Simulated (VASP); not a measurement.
# CaSb2 (P2_1/m) in VASP: single point with PBEsol

Aim: the single point of CaSb2 with PBEsol.

Everything below comes from runs of VASP 6.6.1. Logs are shortened: lines on timing, memory, paths and dates and some standing lists are left out, and cuts for length are marked.

### 1 The cell of the first run

It takes space group P2_1/m (No. 11, monoclinic). The conventional cell has a = 4.576 Å, b = 4.161 Å, c = 8.770 Å, α = 90.00°, β = 103.03°, γ = 90.00°. Ca (site symmetry m) has 10 Sb at 3.20 to 3.63 Å and 4 Ca at 4.16 to 4.18 Å within 4.2 Å. Sb (site symmetry m) has 7 Sb at 2.84 to 3.95 Å and 4 Ca at 3.22 to 3.37 Å within 4.0 Å. Within 4.0 Å of Sb (site symmetry m) lie 5 Sb at 2.89 to 3.95 Å and 6 Ca at 3.20 to 3.63 Å.

### 2 Single point, PBEsol

File INCAR:

```
SYSTEM = CaSb2
PREC = Accurate
ENCUT = 500
EDIFF = 1E-6
ISMEAR = 0
SIGMA = 0.01
LREAL = .False.
LASPH = .True.
NELM = 120
ALGO = Normal
ISIF = 2
LWAVE = .False.
LCHARG = .False.
GGA = PS
NBANDS = 29
GGA_COMPAT = .False.
```

File KPOINTS:

```
Automatic mesh
0
Gamma
  6 6 4
  0 0 0
```

File POSCAR:

```
CaSb2
1.0
    4.5762475103      0.0000000000      0.0000000000
    0.0000000000      4.1612436455      0.0000000000
   -1.9772435445      0.0000000000      8.5443462349
Ca Sb
2 4
Direct
    0.4092900000      0.2500000000      0.2877800000
    0.5907100000      0.7500000000      0.7122200000
    0.8003900000      0.2500000000      0.0194700000
    0.1996100000      0.7500000000      0.9805300000
    0.0499900000      0.2500000000      0.6169700000
    0.9500100000      0.7500000000      0.3830300000
```

Potentials or basis: VASP PAW PBE potentials, release 64 (Ca_sv, Sb).

Run with:

```bash
cat potpaw_PBE.64/Ca_sv/POTCAR potpaw_PBE.64/Sb/POTCAR > POTCAR
mpirun -np 1 vasp_std > vasp.out
```

OUTCAR:

```text
SYSTEM = CaSb2
   PREC = Accurate
   ENCUT = 500
   EDIFF = 1E-6
   ISMEAR = 0
   LREAL = .False.
   LASPH = .True.
   NELM = 120
   ISIF = 2
   GGA = PS

 ion  position               nearest neighbor table
   1  0.409  0.250  0.288-   6 3.20   6 3.20   6 3.20   6 3.20   3 3.22   3 3.26   4 3.37   4 3.37

   2  0.591  0.750  0.712-   5 3.20   5 3.20   5 3.20   5 3.20   4 3.22   4 3.26   3 3.37   3 3.37

   3  0.800  0.250  0.019-   4 2.84   4 2.84   1 3.22   1 3.26   2 3.37   2 3.37   4 3.40   4 3.40
                             6 3.74   6 3.74
   4  0.200  0.750  0.981-   3 2.84   3 2.84   2 3.22   2 3.26   1 3.37   1 3.37   3 3.40   3 3.40
                             5 3.74   5 3.74
   5  0.050  0.250  0.617-   6 2.89   6 2.89   2 3.20   2 3.20   2 3.20   2 3.20   4 3.74   4 3.74

   6  0.950  0.750  0.383-   5 2.89   5 2.89   1 3.20   1 3.20   1 3.20   1 3.20   3 3.74   3 3.74

  LATTYP: Found a simple monoclinic cell.
 ALAT       =     4.5762475103
 B/A-ratio  =     0.9093135011
 C/A-ratio  =     1.9164477780
 COS(beta)  =    -0.2254517814

  Lattice vectors:

 A1 = (   4.5762475103,   0.0000000000,   0.0000000000)
 A2 = (   0.0000000000,   4.1612436455,   0.0000000000)
 A3 = (  -1.9772435445,   0.0000000000,   8.5443462349)

Analysis of symmetry for initial positions (statically):
=====================================================================
 Subroutine PRICEL returns:
 Original cell was already a primitive cell.

 Routine SETGRP: Setting up the symmetry group for a
 simple monoclinic supercell.

 Subroutine GETGRP returns: Found  4 space group operations
 (whereof  2 operations were pure point group operations)
 out of a pool of  4 trial point group operations.

The static configuration has the point symmetry S_2 .
 The point group associated with its full space group is C_2h.

Analysis of symmetry for dynamics (positions and initial velocities):
=====================================================================
 Subroutine PRICEL returns:
 Original cell was already a primitive cell.

 Routine SETGRP: Setting up the symmetry group for a
 simple monoclinic supercell.

 Subroutine GETGRP returns: Found  4 space group operations
 (whereof  2 operations were pure point group operations)
 out of a pool of  4 trial point group operations.

The dynamic configuration has the point symmetry S_2 .
 The point group associated with its full space group is C_2h.

 Subroutine INISYM returns: Found  4 space group operations
 (whereof  2 operations are pure point group operations),
 and found     1 'primitive' translations

----------------------------------------------------------------------------------------

                                     Primitive cell

  volume of cell :     162.7090

  direct lattice vectors                    reciprocal lattice vectors
     4.576247510  0.000000000  0.000000000     0.218519649  0.000000000  0.050567539
     0.000000000  4.161243645  0.000000000     0.000000000  0.240312773  0.000000000
    -1.977243545  0.000000000  8.544346235     0.000000000  0.000000000  0.117036456

  length of vectors
     4.576247510  4.161243645  8.770139373     0.224294256  0.240312773  0.117036456

  position of ions in fractional coordinates (direct lattice)
     0.409290000  0.250000000  0.287780000
     0.590710000  0.750000000  0.712220000
     0.800390000  0.250000000  0.019470000
     0.199610000  0.750000000  0.980530000
     0.049990000  0.250000000  0.616970000
     0.950010000  0.750000000  0.383030000

  ion indices of the primitive-cell ions
   primitive index   ion index
                 1           1
                 2           2
                 3           3
                 4           4
                 5           5
                 6           6

----------------------------------------------------------------------------------------

 KPOINTS: Automatic mesh

Automatic generation of k-mesh.
 Grid dimensions read from file:
 generate k-points for:    6    6    4

 Generating k-lattice:

  Cartesian coordinates                     Fractional coordinates (reciprocal lattice)
     0.036419942  0.000000000  0.008427923     0.166666667  0.000000000  0.000000000
     0.000000000  0.040052129  0.000000000     0.000000000  0.166666667  0.000000000
     0.000000000  0.000000000  0.029259114     0.000000000  0.000000000  0.250000000

  Length of vectors
     0.037382376  0.040052129  0.029259114

  Shift w.r.t. Gamma in fractional coordinates (k-lattice)
     0.000000000  0.000000000  0.000000000

 Subroutine IBZKPT returns following result:
 ===========================================

 Found     56 irreducible k-points:

 Following reciprocal coordinates:
            Coordinates               Weight
  0.000000  0.000000  0.000000      1.000000
  0.166667  0.000000 -0.000000      2.000000
  0.333333  0.000000  0.000000      2.000000
  0.500000  0.000000  0.000000      1.000000
  0.000000  0.166667  0.000000      2.000000
  0.166667  0.166667 -0.000000      4.000000
[... 16 lines left out ...]
  0.000000  0.166667  0.250000      4.000000
  0.166667  0.166667  0.250000      4.000000
 [... further k-points ...]
   k-points           NKPTS =     56   k-points in BZ     NKDIM =     56   number of bands    NBANDS=     29
   number of dos      NEDOS =    301   number of ions     NIONS =      6
   total plane-waves  NPLWV =  69120
   dimension x,y,z NGX =    36 NGY =   30 NGZ =   64
   dimension x,y,z NGXF=    72 NGYF=   60 NGZF=  128
   ions per type =               2   4
   NGX,Y,Z   is equivalent  to a cutoff of  13.08, 11.99, 12.13 a.u.
   NGXF,Y,Z  is equivalent  to a cutoff of  26.16, 23.97, 24.26 a.u.
 SYSTEM =  CaSb2
   PREC   = accura    normal or accurate (medium, high low for compatibility)
   ISTART =      0    job   : 0-new  1-cont  2-samecut
   ICHARG =      2    charge: 1-file 2-atom 10-const
   ISPIN  =      1    spin polarized calculation?
   LNONCOLLINEAR =      F non collinear calculations
   LSORBIT =      F    spin-orbit coupling
   LASPH  =      T    aspherical Exc in radial PAW
   ENCUT  =  500.0 eV  36.75 Ry    6.06 a.u.   8.34  7.59 15.99*2*pi/ulx,y,z
   NELM   =    120;   NELMIN=  2; NELMDL= -5     # of ELM steps
   EDIFF  = 0.1E-05   stopping-criterion for ELM
   LREAL  =      F    real-space projection
   EDIFFG = 0.1E-04   stopping-criterion for IOM
   NSW    =      0    number of steps for IOM
   IBRION =     -1    ionic relax: 0-MD 1-quasi-New 2-CG
   NFREE  =      0    steps in history (QN), initial steepest desc. (CG)
   ISIF   =      2    stress and relaxation
   ISYM   =      2    0-nonsym 1-usesym 2-fastsym
   POTIM  = 0.5000    time-step for ionic-motion
   TEBEG  =    0.0;   TEEND  =   0.0 temperature during run
   PSTRESS=    0.0 pullay stress
   NELECT =      40.0000    total number of electrons
   NUPDOWN=      -1.0000    fix difference up-down
   EMIN   =  10.00;   EMAX   =-10.00  energy-range for DOS
   EFERMI =   0.00;   METHOD = LEGACY
   ISMEAR =     0;   SIGMA  =   0.01  broadening in eV -4-tet -1-fermi 0-gaus
   EFERMI_NEDOS =   21; number of points for ismear=-14 and -15
   IALGO  =     38    algorithm
   IMIX   =      4    mixing-type and parameters
     AMIX     =   0.40;   BMIX     =  1.00
     AMIX_MAG =   1.60;   BMIX_MAG =  1.00
  volume/ion in A,a.u.               =      27.12       183.00
  Fermi-wavevector in a.u.,A,eV,Ry     =   1.025552  1.938012 14.310020  1.051757
  Thomas-Fermi vector in A             =   2.159398
   LORBIT       =      0    0 simple, 1 ext, 2 COOP (PROOUT), +10 PAW based schemes
   GGA     = PS    functional components
   LHFCALC =     F    Hartree Fock is set to
   AEXX    =    0.0000 exact exchange contribution
   IVDW    =     0    specifies the selected vdW correction
   LEPSILON=     F    determine dielectric tensor
   LRPA    =     F    only Hartree local field effects (RPA)
 non-spin polarized calculation
 Gauss-broadening in eV      SIGMA  =   0.01
  energy-cutoff  :      500.00
  volume of cell :      162.71
 maximum number of plane-waves:      4162
 NGX is ok and might be reduce to    36
   NGX = 17   NGY = 15   NGZ = 31

 number of electron      40.0000002 magnetization

 Free energy of the ion-electron system (eV)
  ---------------------------------------------------
  ext. energy  EPLUGINS =         0.00000000
  ---------------------------------------------------
  free energy    TOTEN  =       -26.33653625 eV

  energy without entropy =      -26.33653625  energy(sigma->0) =      -26.33653625

 E-fermi :   6.9103     XC(G=0):  -9.8771

 val. band max:        6.8768166996   @ k =   0.0000   0.5000   0.0000
 cond. band min:       6.9441503995   @ k =   0.5000   0.0000   0.2500
 fundamental gap:      0.0673336999
 Fermi energy:         6.9103449117

 k-point     1 :       0.0000    0.0000    0.0000
  band No.  band energies     occupation
      1     -34.2158      2.00000
      2     -34.2135      2.00000
      3     -15.3975      2.00000
      4     -15.3647      2.00000
      5     -15.3588      2.00000
      6     -15.3556      2.00000
[... 21 lines left out ...]
     28       9.9644      0.00000
     29      10.0533      0.00000

 k-point     2 :       0.1667    0.0000   -0.0000
  band No.  band energies     occupation
      1     -34.2156      2.00000
      2     -34.2134      2.00000
      3     -15.3952      2.00000
      4     -15.3730      2.00000
      5     -15.3653      2.00000
      6     -15.3555      2.00000
[... 21 lines left out ...]
     28       9.8663      0.00000
     29      10.0813      0.00000

 k-point     3 :       0.3333    0.0000    0.0000
  band No.  band energies     occupation
      1     -34.2152      2.00000
      2     -34.2130      2.00000
      3     -15.3906      2.00000
      4     -15.3897      2.00000
      5     -15.3785      2.00000
      6     -15.3554      2.00000
[... 638 lines left out ...]
      5     -15.3593      2.00000
      6     -15.3567      2.00000
[... 21 lines left out ...]
     28       9.8369      0.00000
     29      10.1401      0.00000

 k-point    24 :       0.1667    0.1667    0.2500
  band No.  band energies     occupation
      1     -34.2148      2.00000
      2     -34.2129      2.00000
      3     -15.3882      2.00000
      4     -15.3710      2.00000
      5     -15.3635      2.00000
      6     -15.3596      2.00000
[... 21 lines left out ...]
     28      10.0619      0.00000
     29      10.1521      0.00000

 [... further k-points ...]

------------------------ aborting loop because EDIFF is reached ----------------------------------------

  FORCE on cell =-STRESS in cart. coord.  units (eV):
  Direction    XX          YY          ZZ          XY          YZ          ZX
  --------------------------------------------------------------------------------------
  -------------------------------------------------------------------------------------
  Total        2.5817914      2.8119162      1.1014897      0.0000000      0.0000000     -0.2148331
  in kB       25.4226167     27.6886295     10.8462481      0.0000000      0.0000000     -2.1154380
  external PRESSURE =      21.3191648 kB  Pullay stress =       0.0000000 kB

 VOLUME and BASIS-vectors are now :
 -----------------------------------------------------------------------------
  energy-cutoff  :      500.00
  volume of cell :      162.71
      direct lattice vectors                 reciprocal lattice vectors
     4.576247510  0.000000000  0.000000000     0.218519649  0.000000000  0.050567539
     0.000000000  4.161243645  0.000000000     0.000000000  0.240312773  0.000000000
    -1.977243545  0.000000000  8.544346235     0.000000000  0.000000000  0.117036456

 POSITION                                       TOTAL-FORCE (eV/Angst)
 -----------------------------------------------------------------------------------
      1.30400      1.04031      2.45889         0.022602      0.000000      0.110273
      1.29500      3.12093      6.08545        -0.022602     -0.000000     -0.110273
      3.62429      1.04031      0.16636        -0.769240     -0.000000     -0.018264
     -1.02528      3.12093      8.37799         0.769240      0.000000      0.018264
     -0.99113      1.04031      5.27161         0.004235      0.000000      0.451823
      3.59014      3.12093      3.27274        -0.004235      0.000000     -0.451823
 -----------------------------------------------------------------------------------
    total drift:                                0.000000     -0.000000     -0.000000

  FREE ENERGIE OF THE ION-ELECTRON SYSTEM (eV)
  ---------------------------------------------------
  free  energy   TOTEN  =       -26.3365362491 eV

  energy  without entropy=      -26.3365362470  energy(sigma->0) =      -26.33653625
```

It took 2.2 min on 1 thread of Intel Xeon Platinum 8488C (Sapphire Rapids), shared host; peak memory 0.38 GiB.

Results:

```
Free energy            : -26.3365 eV
Pressure               : 2.1 GPa
Largest force          : 0.769 eV/Å
Band gap on the k mesh : zero (bands 20 and 21 overlap by 0.45 eV)
```

Forces in eV/Å, atoms in the order of the input:
```
Ca   0.023  0.000  0.110
Ca  -0.023  0.000 -0.110
Sb  -0.769  0.000 -0.018
Sb   0.769  0.000  0.018
Sb   0.004  0.000  0.452
Sb  -0.004  0.000 -0.452
```

Caveat: the PAW data sets were made with another functional, which shifts forces and pressure a little; spin-orbit coupling is left out, which moves the levels of the heavy elements.

The gap in the log of VASP goes by the Fermi energy; the results here count the filled bands.